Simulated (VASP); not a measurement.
# A VASP study of BaCoSO (LDA + U): structure first, properties next, part 8 of 9

How well does LDA + U reproduce what experiment finds for BaCoSO? The cell is relaxed first, and properties follow on it. The start is a computed cell from the Materials Project.

VASP 6.6.1, plane waves and PAW; the level of theory is named at each step.

Still holding for the runs below: The magnetic state follows from one typed start and may not be the lowest.

So far, gap on the k-mesh (eV): step 2 (full relaxation (LDA + U)) 1.15; step 6 (total and projected DOS (LDA + U)) 1.11; step 7 (optical spectrum (LDA + U)) 1.11. The relaxed cell has a, b, c = 3.925, 12.528, 6.003 Å (conventional setting).

## 8. Bands along the symmetry lines (LDA + U + SOC)

This step: LDA, DFT+U (Co d 5 eV), spin-orbit coupling, spin-polarised from a ferromagnetic start; plane waves and PAW (Ba_sv, Co, S, O) (VASP 6.6.1).

The mesh alone shows little of the dispersion and can miss band extrema, so KPOINTS_OPT adds a path through the symmetry points after the self-consistent cycle. Spin-orbit coupling needs spinors and the noncollinear program, where each band holds one electron.

The input, INCAR:

```
SYSTEM = BaCoSO
PREC = Accurate
ENCUT = 520
EDIFF = 1E-06
NELM = 100
ISMEAR = 0
SIGMA = 0.05
LREAL = .FALSE.
ALGO = Normal
GGA = CA
LNONCOLLINEAR = .TRUE.
MAGMOM = 0 0 0.007 0 0 0.007 0 0 2.621 0 0 2.621 0 0 0.074 0 0 0.074 0 0 0.15 0 0 0.15
NBANDS = 78
GGA_COMPAT = .FALSE.
LASPH = .TRUE.
LSORBIT = .TRUE.
LORBMOM = .TRUE.
ISYM = -1
LDAU = .TRUE.
LDAUTYPE = 2
LDAUL = -1 2 -1 -1
LDAUU = 0 5 0 0
LDAUJ = 0 0 0 0
LDAUPRINT = 1
LMAXMIX = 4
LORBIT = 11
LWAVE = .FALSE.
LCHARG = .FALSE.
KPAR = 4
```

The input, POSCAR:

```
BaCoSO
1.0
    3.9254967528      0.0000000000      0.0000000000
    0.0000000000      0.0000000000      6.0033895873
    1.9627483764     -6.2641954150      0.0000000000
Ba Co S O
2 2 2 2
Direct
    0.3872647693      0.2500000000      0.2254704613
    0.6127352307      0.7500000000      0.7745295387
    0.0948693105      0.2500000000      0.8102613790
    0.9051306895      0.7500000000      0.1897386210
    0.6917179305      0.2500000000      0.6165641390
    0.3082820695      0.7500000000      0.3834358610
    0.0000000000      0.5000000000      0.0000000000
    0.0000000000      0.0000000000      0.0000000000
```

The input, KPOINTS:

```
Automatic mesh
0
Gamma
4 3 4
0 0 0
```

The input, KPOINTS_OPT:

```
Line mode
12
Line-mode
Reciprocal
  0.00000000   0.00000000   0.00000000 GAMMA
  0.54908725   0.00000000   0.27454362 X

  0.54908725   0.00000000   0.27454362 X
  0.50000000   0.00000000   0.00000000 S

  0.50000000   0.00000000   0.00000000 S
  0.50000000   0.50000000   0.00000000 R

  0.50000000   0.50000000   0.00000000 R
  0.54908725   0.50000000   0.27454362 A

  0.54908725   0.50000000   0.27454362 A
  0.00000000   0.50000000   0.00000000 Z

  0.00000000   0.50000000   0.00000000 Z
  0.00000000   0.00000000   0.00000000 GAMMA

  0.00000000   0.00000000   0.00000000 GAMMA
  0.00000000   0.00000000  -0.50000000 Y

  0.00000000   0.00000000  -0.50000000 Y
  0.45091275   0.00000000  -0.27454362 X1

  0.45091275   0.00000000  -0.27454362 X1
  0.45091275   0.50000000  -0.27454362 A1

  0.45091275   0.50000000  -0.27454362 A1
  0.00000000   0.50000000  -0.50000000 T

  0.00000000   0.50000000  -0.50000000 T
  0.00000000   0.00000000  -0.50000000 Y

  0.00000000   0.50000000   0.00000000 Z
  0.00000000   0.50000000  -0.50000000 T
```

The projector-augmented-wave data sets are Ba_sv, Co, S and O (LDA family, release 64).

Run with:

```console
$ mpirun -np 4 vasp_ncl
```

The program printed:

```text
[... set-up lines as in an earlier step ...]
 entering main loop
       N       E                     dE             d eps       ncg     rms          rms(c)
DAV:   1     0.655352284805E+03    0.65535E+03   -0.26622E+04  7488   0.158E+03
DAV:   2     0.581734283177E+02   -0.59718E+03   -0.55982E+03  7850   0.402E+02
DAV:   3    -0.455536342208E+02   -0.10373E+03   -0.99999E+02  9218   0.183E+02
DAV:   4    -0.536750296488E+02   -0.81214E+01   -0.80126E+01  9864   0.512E+01
DAV:   5    -0.540913882747E+02   -0.41636E+00   -0.41519E+00 12216   0.106E+01    0.275E+01
DAV:   6    -0.523536005880E+02    0.17378E+01   -0.10496E+02 11018   0.127E+02    0.478E+01
DAV:   7    -0.467058661724E+02    0.56477E+01   -0.41533E+01 10106   0.964E+01    0.130E+01
DAV:   8    -0.480515911263E+02   -0.13457E+01   -0.83212E+00 10192   0.189E+01    0.917E+00
DAV:   9    -0.485534339194E+02   -0.50184E+00   -0.49554E+00 12698   0.170E+01    0.349E+00
DAV:  10    -0.488498121208E+02   -0.29638E+00   -0.87221E-01 10952   0.916E+00    0.159E+00
DAV:  11    -0.488842907950E+02   -0.34479E-01   -0.11437E-01  9472   0.248E+00    0.104E+00
DAV:  12    -0.489100567406E+02   -0.25766E-01   -0.45669E-02 10520   0.162E+00    0.548E-01
DAV:  13    -0.489135349334E+02   -0.34782E-02   -0.98925E-03  9328   0.836E-01    0.343E-01
DAV:  14    -0.489147064377E+02   -0.11715E-02   -0.38621E-03 10528   0.578E-01    0.194E-01
DAV:  15    -0.489150888304E+02   -0.38239E-03   -0.78383E-04 10440   0.326E-01    0.131E-01
DAV:  16    -0.489152213889E+02   -0.13256E-03   -0.68222E-04 12064   0.317E-01    0.498E-02
DAV:  17    -0.489152403086E+02   -0.18920E-04   -0.28464E-04  9712   0.109E-01    0.358E-02
DAV:  18    -0.489152419469E+02   -0.16383E-05   -0.36248E-05 10272   0.533E-02    0.224E-02
DAV:  19    -0.489152461285E+02   -0.41817E-05   -0.72552E-06 10464   0.370E-02    0.122E-02
DAV:  20    -0.489152523079E+02   -0.61794E-05   -0.10007E-05 10400   0.388E-02    0.740E-03
DAV:  21    -0.489152536381E+02   -0.13302E-05   -0.23781E-06  8888   0.166E-02    0.546E-03
DAV:  22    -0.489152544947E+02   -0.85659E-06   -0.70102E-07  5024   0.116E-02
   1 F= -.48915254E+02 E0= -.48915254E+02  d E =-.409004E-17  mag=     0.0003    -0.0002     5.9890
 Start KPOINTS_OPT (optional k-point list driver)
k-point batch [1-48\144]
       N       E                     dE             ncg
DAV:   1     0.195588774164E+05   -0.57278E+05     7488
DAV:   2    -0.671540989844E+04   -0.26274E+05     7780
DAV:   3    -0.110914853131E+05   -0.43761E+04     9082
DAV:   4    -0.114384318690E+05   -0.34695E+03     9704
DAV:   5    -0.114565586074E+05   -0.18127E+02    12240
DAV:   6    -0.114569064692E+05   -0.34786E+00    11280
DAV:   7    -0.114569220677E+05   -0.15598E-01    11976
DAV:   8    -0.114569227801E+05   -0.71235E-03    11536
DAV:   9    -0.114569228216E+05   -0.41540E-04     9248
DAV:  10    -0.114569228241E+05   -0.24782E-05     6368
DAV:  11    -0.114569228246E+05   -0.48068E-06     5712
[...]
k-point batch [97-144\144]
       N       E                     dE             ncg
DAV:   1     0.200678165877E+05   -0.40787E+05     7488
DAV:   2    -0.644600983528E+04   -0.26514E+05     7678
DAV:   3    -0.109389989048E+05   -0.44930E+04     8954
DAV:   4    -0.113135225644E+05   -0.37452E+03     9760
DAV:   5    -0.113333118325E+05   -0.19789E+02    12224
DAV:   6    -0.113336596979E+05   -0.34787E+00    11048
DAV:   7    -0.113336757838E+05   -0.16086E-01    11928
DAV:   8    -0.113336765104E+05   -0.72658E-03    11384
DAV:   9    -0.113336765553E+05   -0.44894E-04     9208
DAV:  10    -0.113336765581E+05   -0.28235E-05     6520
DAV:  11    -0.113336765586E+05   -0.46528E-06     5640
```

Run time: 13 min. Hardware: 4 MPI ranks of Intel Xeon 6975P-C (Granite Rapids), shared host; peak memory 5.8 GiB.

Parts of OUTCAR (step 8):

```text
   k-points           NKPTS =     48   k-points in BZ     NKDIM =     48   number of bands    NBANDS=     78

   NELECT =      62.0000    total number of electrons

atom =   3  type =  2  l = 2

 onsite density matrix

spin component  1

  0.9797  0.0000 -0.0000  0.0000 -0.0000     -0.0000  0.0000 -0.0004 -0.0000  0.0001
  0.0000  0.9964  0.0000 -0.0000  0.0000     -0.0000  0.0000  0.0000 -0.0002  0.0000
 -0.0000  0.0000  0.9859 -0.0000 -0.0043      0.0004 -0.0000 -0.0000 -0.0000  0.0000
  0.0000 -0.0000 -0.0000  0.9690 -0.0000      0.0000  0.0002  0.0000  0.0000 -0.0000
 -0.0000  0.0000 -0.0043 -0.0000  0.9651     -0.0001 -0.0000 -0.0000  0.0000 -0.0000

spin component  2

 -0.0000  0.0097 -0.0000  0.0000 -0.0000      0.0001 -0.0000  0.0000 -0.0158 -0.0000
 -0.0098 -0.0000  0.0000 -0.0000 -0.0000     -0.0000  0.0001 -0.0186  0.0000 -0.0153
  0.0000  0.0000 -0.0000 -0.0270  0.0000      0.0000  0.0116  0.0001 -0.0000 -0.0000
  0.0000  0.0000 -0.0006 -0.0000 -0.0010      0.0004 -0.0000  0.0000  0.0000  0.0000
  0.0000 -0.0000  0.0000  0.0099 -0.0000     -0.0000 -0.0057 -0.0000  0.0000  0.0000

spin component  3

 -0.0000 -0.0098  0.0000  0.0000  0.0000     -0.0001  0.0000 -0.0000 -0.0004  0.0000
  0.0097 -0.0000  0.0000  0.0000 -0.0000      0.0000 -0.0001 -0.0116  0.0000  0.0057
 -0.0000  0.0000 -0.0000 -0.0006  0.0000     -0.0000  0.0186 -0.0001 -0.0000  0.0000
  0.0000 -0.0000 -0.0270 -0.0000  0.0099      0.0158 -0.0000  0.0000 -0.0000 -0.0000
 -0.0000 -0.0000  0.0000 -0.0010 -0.0000      0.0000  0.0153  0.0000 -0.0000 -0.0000

spin component  4

  0.1459  0.0000  0.0000  0.0000  0.0001      0.0000 -0.0000 -0.0304 -0.0003 -0.0748
  0.0000  0.1589 -0.0000  0.0000 -0.0000      0.0000 -0.0000  0.0000 -0.0360 -0.0000
  0.0000 -0.0000  0.2787 -0.0001  0.2903      0.0304 -0.0000  0.0000  0.0000  0.0000
  0.0000  0.0000 -0.0001  0.9523  0.0000      0.0003  0.0360 -0.0000 -0.0000  0.0000
  0.0001 -0.0000  0.2903  0.0000  0.8095      0.0748  0.0000 -0.0000 -0.0000 -0.0000

 occupancies and eigenvectors

  o =  0.1371  v =  0.0001 -0.0018  0.0000 -0.0134 -0.0000  0.1331  0.0000  0.0990 -0.0004 -0.1510      0.0000 -0.0133 -0.0000  0.0018  0.0000  0.9740 -0.0000 -0.0133  0.0000  0.0204
  o =  0.1499  v = -0.0000 -0.0042 -0.0000  0.0357  0.0000 -0.0483  0.0000  0.8633  0.0002 -0.3642      0.0000 -0.0126 -0.0001 -0.0119  0.0001 -0.1438  0.0001 -0.2878 -0.0001  0.1214
  o =  0.1564  v = -0.0119 -0.0000 -0.0000 -0.0000 -0.0000 -0.0000 -0.9985  0.0000 -0.0000 -0.0000      0.0000  0.0001 -0.0226 -0.0000 -0.0190  0.0000  0.0001 -0.0001 -0.0452  0.0000
  o =  0.9456  v = -0.0000 -0.0022 -0.0000 -0.0084 -0.0000  0.0252  0.0000 -0.3876 -0.0001 -0.8813      0.0000  0.0083  0.0000 -0.0022  0.0001 -0.0973 -0.0000 -0.1008  0.0000 -0.2294
  o =  0.9539  v = -0.0025  0.0000  0.0000  0.0001 -0.0000 -0.0004 -0.0455  0.0000 -0.0010  0.0000      0.0000  0.0000 -0.0049 -0.0000  0.0220  0.0000 -0.0000 -0.0002  0.9987 -0.0000
  o =  0.9647  v =  0.0130  0.0000  0.0046  0.0002  0.0239 -0.0000  0.0217 -0.0000 -0.0005 -0.0001      0.0000 -0.0000 -0.1805 -0.0001 -0.9827 -0.0000  0.0005  0.0000  0.0218  0.0000
  o =  0.9703  v =  0.0021 -0.0018 -0.0002 -0.1067 -0.0001 -0.0181 -0.0000  0.0039  0.0001 -0.0005      0.0000 -0.0001  0.0002  0.9934 -0.0001 -0.0019 -0.0000 -0.0361  0.0000  0.0044
  o =  0.9799  v =  0.9993 -0.0001  0.0001  0.0002 -0.0004  0.0000 -0.0129 -0.0000  0.0000 -0.0000      0.0000 -0.0000  0.0337 -0.0021  0.0068 -0.0001 -0.0000  0.0001  0.0019 -0.0000
  o =  0.9870  v = -0.0322 -0.0001  0.0059 -0.0002 -0.0013  0.0000 -0.0187  0.0001  0.0000 -0.0000      0.0000  0.0000  0.9827 -0.0002 -0.1812  0.0000  0.0001  0.0000  0.0079  0.0000
  o =  0.9967  v =  0.0001  0.9923 -0.0001 -0.0002  0.0000  0.0120  0.0000  0.0021 -0.0000  0.0001      0.0000  0.1219  0.0001  0.0014  0.0000  0.0015 -0.0001 -0.0168 -0.0000 -0.0007

atom =   4  type =  2  l = 2

 onsite density matrix

spin component  1

[...]
...

  Total        0.0444276     -0.0322610     -0.0091600      0.0000790      0.0000723      0.0000446
  in kB        0.4821775     -0.3501317     -0.0994149      0.0008576      0.0007846      0.0004836
  external PRESSURE =       0.0108770 kB  Pullay stress =       0.0000000 kB

 POSITION                                       TOTAL-FORCE (eV/Angst)
 -----------------------------------------------------------------------------------
      1.96275     -1.41239      1.50085        -0.000050      0.011458     -0.000004
      3.92550     -4.85180      4.50254         0.000042     -0.011460      0.000011
      1.96275     -5.07564      1.50085        -0.000488     -0.006611     -0.000019
      3.92550     -1.18856      4.50254         0.000580      0.006589     -0.000035
      3.92550     -3.86228      1.50085        -0.000019     -0.003441      0.000006
      1.96275     -2.40192      4.50254        -0.000059      0.003371      0.000022
      0.00000      0.00000      3.00169         0.000007      0.000032     -0.000064
      0.00000      0.00000      0.00000        -0.000013      0.000062      0.000083
 -----------------------------------------------------------------------------------
    total drift:                               -0.000003      0.000080     -0.000005

  FREE ENERGIE OF THE ION-ELECTRON SYSTEM (eV)
  ---------------------------------------------------
  free  energy   TOTEN  =       -48.9152544947 eV

  energy  without entropy=      -48.9152544947  energy(sigma->0) =      -48.91525449

 orbital moment (x)

 # of ion     p       d       tot
 ----------------------------------------
  1        -0.000  -0.000  -0.000
  2         0.000   0.000   0.000
  3         0.000  -0.001  -0.001
  4        -0.000   0.001   0.001
  5        -0.000   0.000  -0.000
  6         0.000   0.000   0.000
  7        -0.000   0.000  -0.000
  8        -0.000   0.000  -0.000
 ----------------------------------------
           -0.000   0.000   0.000

 orbital moment (y)

 # of ion     p       d       tot
 ----------------------------------------
  1        -0.000   0.000   0.000
  2         0.000   0.000   0.000
  3         0.000  -0.000  -0.000
  4        -0.000   0.000   0.000
  5        -0.000   0.000  -0.000
  6        -0.000   0.000  -0.000
  7        -0.007   0.000  -0.007
  8         0.007   0.000   0.007
 ----------------------------------------
           -0.000   0.000   0.000

 orbital moment (z)

 # of ion     p       d       tot
 ----------------------------------------
  1         0.000   0.001   0.001
  2         0.000   0.001   0.001
  3        -0.000   0.371   0.370
  4        -0.000   0.371   0.370
  5        -0.002   0.000  -0.002
  6        -0.002   0.000  -0.002
  7         0.004   0.000   0.004
  8         0.004   0.000   0.004
 ----------------------------------------
            0.005   0.743   0.748

 Spin-Orbit-Coupling matrix elements
 Ion:    1  E_soc:     -0.4078005
 Ion:    2  E_soc:     -0.4078007
 Ion:    3  E_soc:     -0.0299810
 Ion:    4  E_soc:     -0.0299863
 Ion:    5  E_soc:     -0.0019049
 Ion:    6  E_soc:     -0.0019048
 Ion:    7  E_soc:     -0.0003124
 Ion:    8  E_soc:     -0.0003125

 magnetization (x)
# of ion       s       p       d       tot
------------------------------------------
    1        0.000  -0.000   0.000  -0.000
    2       -0.000   0.000   0.000   0.000
    3        0.000  -0.000  -0.000  -0.000
    4        0.000   0.000   0.000   0.000
    5       -0.000  -0.000   0.000  -0.000
    6        0.000   0.000   0.000   0.000
    7        0.000   0.000   0.000   0.000
    8        0.000   0.000   0.000   0.000
--------------------------------------------------
tot          0.000   0.000   0.000   0.000

 magnetization (y)
# of ion       s       p       d       tot
------------------------------------------
    1       -0.000  -0.000  -0.000  -0.000
    2        0.000   0.000   0.000   0.000
    3       -0.000  -0.000  -0.001  -0.001
    4        0.000   0.000   0.001   0.001
    5       -0.000  -0.000   0.000  -0.000
    6        0.000   0.000   0.000   0.000
    7        0.000  -0.001   0.000  -0.001
    8       -0.000   0.001   0.000   0.001
--------------------------------------------------
tot         -0.000  -0.000  -0.000  -0.000

 magnetization (z)
# of ion       s       p       d       tot
------------------------------------------
    1        0.000   0.001   0.005   0.006
    2        0.000   0.001   0.005   0.006
    3        0.018   0.050   2.548   2.616
    4        0.018   0.050   2.548   2.616
    5        0.006   0.069   0.000   0.075
    6        0.006   0.069   0.000   0.075
    7        0.008   0.141   0.000   0.149
    8        0.008   0.141   0.000   0.149
--------------------------------------------------
tot          0.064   0.523   5.106   5.693

[... 4 parts as in an earlier step ...]

[... 8 further parts left out ...]
[key lines of the parts left out:]
E-fermi :   4.3421
```

This step gave:

```yaml
scf_cycles: 22
bands: 78
irreducible_k_points: 48
free_energy_toten: -48.92 eV
fermi_energy: 4.342 eV
pressure: 0.001088 GPa
moment_of_the_cell_from_the_last_line_of_the_log: 3.00e-4, -2.00e-4, 5.989 μB
least_direct_gap_on_mesh_and_path: 1.316 eV
conduction_bottom_at_k: 0.3689, 0, -0.3155
least_direct_gap_at_k: 0.3689, 0, -0.3155
```

Spin moment in the PAW sphere by atom:

| atom | x (μB) | y (μB) | z (μB) | size |
| --- | --- | --- | --- | --- |
| Ba1 | 0.00 | 0.00 | 0.01 | 0.01 |
| Ba2 | 0.00 | 0.00 | 0.01 | 0.01 |
| Co3 | 0.00 | 0.00 | 2.62 | 2.62 |
| Co4 | 0.00 | 0.00 | 2.62 | 2.62 |
| S5 | 0.00 | 0.00 | 0.07 | 0.07 |
| S6 | 0.00 | 0.00 | 0.07 | 0.07 |
| O7 | 0.00 | 0.00 | 0.15 | 0.15 |
| O8 | 0.00 | 0.00 | 0.15 | 0.15 |

[end of part 8 of 9]

[Lines on the potential files, build, host, timing and source positions are cut from VASP's logs without a mark.]

[Logs are printed without paths, hosts, clocks, repeated set-up lines and the standing remarks that a program may print on its own settings, such as how far it seeks lower states.]

[Hosts, paths, dates, database ids (printed as entryN), source tags and the programs' standing remarks are cut or masked in the printed files.]

[A measured line is paired with the nearest computed mode of its activity, which favours agreement.]

[In band tables of VASP the shares of atoms and orbitals are scaled to a sum of 1 inside the atoms' spheres.]
